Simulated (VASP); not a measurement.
# HgPd (Potarite) (P1) in VASP: a series of runs

The runs below take HgPd (Potarite) through single point, with PBEsol.

All numbers are computed with VASP 6.6.1; they aren't measurements. Logs are shortened: lines on timing, memory, paths and dates and some standing lists are left out, and cuts for length are marked.

### Step 1. The cell of the first run

The typed cell holds 2 atoms: a = 3.015 Å, b = 2.953 Å, c = 3.677 Å, α = 90.30°, β = 88.53°, γ = 90.89°.

### Step 2. Single point, PBEsol

INCAR reads:

```
ALGO     = Normal         # electronic algorithm
EDIFF    = 1E-6           # SCF threshold, eV
ENCUT    = 520            # plane-wave cutoff, eV
GGA      = PS             # functional
ISIF     = 2              # what is computed and relaxed
ISMEAR   = -1             # smearing method
LASPH    = T              # aspherical terms in the spheres
LCHARG   = F              # write CHGCAR
LREAL    = F              # projectors in reciprocal space
LWAVE    = F              # write WAVECAR
NBANDS   = 18             # bands
NELM     = 100            # most SCF steps
PREC     = Accurate       # precision mode
SIGMA    = 0.1            # smearing width, eV
```

KPOINTS reads:

```
k-points
0
Gamma
  7 7 5
```

POSCAR reads:

```
HgPd
1.0
    3.0146100000     -0.0230800000      0.0387000000
   -0.0230800000      2.9528000000     -0.0077400000
    0.0473400000     -0.0094700000      3.6763800000
Hg Pd
1 1
Direct
    0.0063496712      0.0018752640      0.0019472566
    0.5017300000      0.5048700000      0.5096400000
```

Potentials or basis: VASP PAW PBE potentials, release 64 (Hg, Pd).

Command:

```
cat potpaw_PBE.64/Hg/POTCAR potpaw_PBE.64/Pd/POTCAR > POTCAR
mpirun -np 1 vasp_std > vasp.out
```

OUTCAR:

```text
EDIFF = 1E-6
   ENCUT = 520
   GGA = PS
   ISIF = 2
   ISMEAR = -1
   LASPH = T
   LREAL = F
   NELM = 100
   PREC = Accurate

 ion  position               nearest neighbor table
   1  0.006  0.002  0.002-   2 2.74   2 2.75   2 2.79   2 2.79   2 2.81   2 2.82   2 2.84   2 2.85

   2  0.502  0.505  0.510-   1 2.74   1 2.75   1 2.79   1 2.79   1 2.81   1 2.82   1 2.84   1 2.85

  LATTYP: Found a triclinic cell.
 ALAT       =     4.1872985971
 B/A-ratio  =     0.7200219109
 C/A-ratio  =     1.6574437176
 COS(alpha) =     0.0004373556
 COS(beta)  =     0.5984321834
 COS(gamma) =     0.7090886022

  Lattice vectors:

 A1 = (  -2.9915300000,  -2.9297200000,  -0.0309600000)
 A2 = (  -3.0146100000,   0.0230800000,  -0.0387000000)
 A3 = (  -0.0011800000,  -5.8961300000,  -3.6609000000)

Analysis of symmetry for initial positions (statically):
=====================================================================
 Subroutine PRICEL returns:
 Original cell was already a primitive cell.

 Routine SETGRP: Setting up the symmetry group for a
 triclinic supercell.

 Subroutine GETGRP returns: Found  1 space group operations
 (whereof  1 operations were pure point group operations)
 out of a pool of  2 trial point group operations.

The static configuration has the point symmetry C_1 .

Analysis of symmetry for dynamics (positions and initial velocities):
=====================================================================
 Subroutine PRICEL returns:
 Original cell was already a primitive cell.

 Routine SETGRP: Setting up the symmetry group for a
 triclinic supercell.

 Subroutine GETGRP returns: Found  1 space group operations
 (whereof  1 operations were pure point group operations)
 out of a pool of  2 trial point group operations.

The dynamic configuration has the point symmetry C_1 .

 Subroutine INISYM returns: Found  1 space group operations
 (whereof  1 operations are pure point group operations),
 and found     1 'primitive' translations

----------------------------------------------------------------------------------------

                                     Primitive cell

  volume of cell :      32.7179

  direct lattice vectors                    reciprocal lattice vectors
     3.014610000 -0.023080000  0.038700000     0.331792399  0.002582211 -0.004265772
[... 80 lines left out ...]
   ISPIN  =      1    spin polarized calculation?
   LNONCOLLINEAR =      F non collinear calculations
   LSORBIT =      F    spin-orbit coupling
   LASPH  =      T    aspherical Exc in radial PAW
   ENCUT  =  520.0 eV  38.22 Ry    6.18 a.u.   5.61  5.49  6.84*2*pi/ulx,y,z
   NELM   =    100;   NELMIN=  2; NELMDL= -5     # of ELM steps
   EDIFF  = 0.1E-05   stopping-criterion for ELM
   LREAL  =      F    real-space projection
   EDIFFG = 0.1E-04   stopping-criterion for IOM
   NSW    =      0    number of steps for IOM
   IBRION =     -1    ionic relax: 0-MD 1-quasi-New 2-CG
   NFREE  =      0    steps in history (QN), initial steepest desc. (CG)
   ISIF   =      2    stress and relaxation
   ISYM   =      2    0-nonsym 1-usesym 2-fastsym
   POTIM  = 0.5000    time-step for ionic-motion
   TEBEG  =    0.0;   TEEND  =   0.0 temperature during run
   PSTRESS=    0.0 pullay stress
   NELECT =      22.0000    total number of electrons
   NUPDOWN=      -1.0000    fix difference up-down
   EMIN   =  10.00;   EMAX   =-10.00  energy-range for DOS
   EFERMI =   0.00;   METHOD = LEGACY
   ISMEAR =    -1;   SIGMA  =   0.10  broadening in eV -4-tet -1-fermi 0-gaus
   EFERMI_NEDOS =   21; number of points for ismear=-14 and -15
   IALGO  =     38    algorithm
   IMIX   =      4    mixing-type and parameters
     AMIX     =   0.40;   BMIX     =  1.00
     AMIX_MAG =   1.60;   BMIX_MAG =  1.00
  volume/ion in A,a.u.               =      16.36       110.40
  Fermi-wavevector in a.u.,A,eV,Ry     =   1.434236  2.710314 27.987643  2.057034
  Thomas-Fermi vector in A             =   2.553667
   LORBIT       =      0    0 simple, 1 ext, 2 COOP (PROOUT), +10 PAW based schemes
   GGA     = PS    functional components
   LHFCALC =     F    Hartree Fock is set to
   AEXX    =    0.0000 exact exchange contribution
   IVDW    =     0    specifies the selected vdW correction
   LEPSILON=     F    determine dielectric tensor
   LRPA    =     F    only Hartree local field effects (RPA)
 non-spin polarized calculation
  energy-cutoff  :      520.00
  volume of cell :       32.72
 maximum number of plane-waves:       891
   NGX = 11   NGY = 11   NGZ = 13

 number of electron      21.9999997 magnetization

 Free energy of the ion-electron system (eV)
  ---------------------------------------------------
  ext. energy  EPLUGINS =         0.00000000
  ---------------------------------------------------
  free energy    TOTEN  =        -6.95924595 eV

  energy without entropy =       -6.94976790  energy(sigma->0) =       -6.95450693

 E-fermi :   7.1588     XC(G=0): -12.9413

 val. band max:        7.0750721349   @ k =   0.0000  -0.4286   0.4000
 cond. band min:       7.3996399523   @ k =  -0.2857   0.1429   0.4000
 fundamental gap:      0.3245678174
 Fermi energy:         7.1588194667

 k-point     1 :       0.0000    0.0000    0.0000
  band No.  band energies     occupation
      1      -2.8821      2.00000
      2      -1.5832      2.00000
      3      -1.2722      2.00000
      4       0.0755      2.00000
      5       0.2019      2.00000
      6       0.7059      2.00000
[... 481 lines left out ...]
      5       0.3639      2.00000
      6       2.7342      2.00000
[... 10 lines left out ...]
     17      19.3458      0.00000
     18      20.0700      0.00000

 [... further k-points ...]

------------------------ aborting loop because EDIFF is reached ----------------------------------------

  FORCE on cell =-STRESS in cart. coord.  units (eV):
  Direction    XX          YY          ZZ          XY          YZ          ZX
  --------------------------------------------------------------------------------------
  -------------------------------------------------------------------------------------
  Total        1.2475573      1.7221856      1.4499101      0.1840328      0.0689286     -0.5193235
  in kB       61.0922368     84.3345401     71.0013464      9.0119934      3.3753989    -25.4310022
  external PRESSURE =      72.1427078 kB  Pullay stress =       0.0000000 kB

 VOLUME and BASIS-vectors are now :
 -----------------------------------------------------------------------------
  energy-cutoff  :      520.00
  volume of cell :       32.72
      direct lattice vectors                 reciprocal lattice vectors
     3.014610000 -0.023080000  0.038700000     0.331792399  0.002582211 -0.004265772
    -0.023080000  2.952800000 -0.007740000     0.002582208  0.338683992  0.000839167
     0.047340000 -0.009470000  3.676380000    -0.003487229  0.000685860  0.272053373

 POSITION                                       TOTAL-FORCE (eV/Angst)
 -----------------------------------------------------------------------------------
      0.01919      0.00537      0.00739        -0.097519      0.044206      0.266448
      1.52499      1.47437      1.88914         0.097519     -0.044206     -0.266448
 -----------------------------------------------------------------------------------
    total drift:                                0.000018     -0.000063     -0.000017

  FREE ENERGIE OF THE ION-ELECTRON SYSTEM (eV)
  ---------------------------------------------------
  free  energy   TOTEN  =        -6.9592459509 eV

  energy  without entropy=       -6.9497679035  energy(sigma->0) =       -6.95450693
```

OSZICAR:

```text
N       E                     dE             d eps       ncg     rms          rms(c)
DAV:   1     0.150385448851E+03    0.15039E+03   -0.11887E+04  4516   0.123E+03
DAV:   2    -0.436791546610E+01   -0.15475E+03   -0.14628E+03  4606   0.299E+02
DAV:   3    -0.734781575214E+01   -0.29799E+01   -0.29702E+01  5066   0.472E+01
DAV:   4    -0.736086457853E+01   -0.13049E-01   -0.13047E-01  4810   0.281E+00
DAV:   5    -0.736103296620E+01   -0.16839E-03   -0.16839E-03  4968   0.361E-01    0.111E+01
DAV:   6    -0.701086561702E+01    0.35017E+00   -0.60166E-01  4864   0.128E+01    0.817E+00
DAV:   7    -0.697128623274E+01    0.39579E-01   -0.23047E-01  4660   0.430E+00    0.291E+00
DAV:   8    -0.696086914682E+01    0.10417E-01   -0.48196E-02  4612   0.237E+00    0.128E+00
DAV:   9    -0.695927398836E+01    0.15952E-02   -0.81623E-03  4672   0.131E+00    0.172E-01
DAV:  10    -0.695924613830E+01    0.27850E-04   -0.25487E-04  4708   0.133E-01    0.619E-02
DAV:  11    -0.695924624321E+01   -0.10491E-06   -0.35877E-05  4866   0.578E-02    0.507E-03
DAV:  12    -0.695924595087E+01    0.29234E-06   -0.23523E-06  3474   0.218E-02
   1 F= -.69592460E+01 E0= -.69545069E+01  d E =-.947805E-02
```

Run time: 16 s. Hardware: 1 thread of Intel Xeon 6975P-C (Granite Rapids), shared host; peak memory 0.2 GiB.

Results:

- Free energy: -6.9592 eV
- Pressure: 7.2 GPa
- Largest force: 0.287 eV/Å
- Band gap on the k mesh: zero (band 11 reaches 9.02 eV, above the bottom of band 12 at 5.70 eV)

Forces in eV/Å, atoms in the order of the input:
```
Hg  -0.098  0.044  0.266
Pd   0.098 -0.044 -0.266
```

Stress tensor (GPa, compression positive):
```
 6.11  0.90 -2.54
 0.90  8.43  0.34
-2.54  0.34  7.10
```

Caveat: the PAW data sets were made with another functional, which shifts forces and pressure a little; spin-orbit coupling is left out, which moves the levels of the heavy elements.

### Step 3. Single point, PBEsol

INCAR reads:

```
  ALGO = Normal
  EDIFF = 1E-6
  ENCUT = 520
  GGA = PS
  ISIF = 2
  ISMEAR = -1
  LASPH = True
  LCHARG = True
  LELF = True
  LREAL = False
  LVHAR = True
  LWAVE = False
  NBANDS = 18
  NELM = 100
  PREC = Accurate
  SIGMA = 0.1
```

KPOINTS is that of step 2.

Edit POSCAR of step 2 so:

```diff
@@ -8,3 +8,3 @@
 Direct
-    0.0063496712      0.0018752640      0.0019472566
+    0.0064013154      0.0086489439      0.0019609738
     0.5017300000      0.5048700000      0.5096400000
```

Potentials or basis: VASP PAW PBE potentials, release 64 (Hg, Pd).

Command:

```
cat potpaw_PBE.64/Hg/POTCAR potpaw_PBE.64/Pd/POTCAR > POTCAR
mpirun -np 1 vasp_std > vasp.out
```

Run time: 17 s. Hardware: 1 thread of Intel Xeon 6975P-C (Granite Rapids), shared host; peak memory 0.2 GiB.

The run converged. Its results:

| Item | Value |
| --- | --- |
| Free energy | -6.9591 eV |
| Pressure | 7.2 GPa |
| Largest force | 0.290 eV/Å |
| Band gap on the k mesh | zero (band 11 reaches 9.02 eV, above the bottom of band 12 at 5.70 eV) |

Forces on the atoms (eV/Å):
```
Hg  -0.104 -0.057  0.264
Pd   0.104  0.057 -0.264
```

Stress tensor (GPa, compression positive):
```
 6.11  0.93 -2.55
 0.93  8.43  0.25
-2.55  0.25  7.11
```

Levels at points of the mesh, in eV from the Fermi level:
```csv
k point,band 8,band 9,band 10,band 11,band 12,band 13,band 14,band 15
"(0.00, 0.00, 0.00)",-2.73,-1.47,-1.40,-1.28,2.60,8.12,8.78,8.83
```

Caveat: the PAW data sets were made with another functional, which shifts forces and pressure a little; spin-orbit coupling is left out, which moves the levels of the heavy elements.
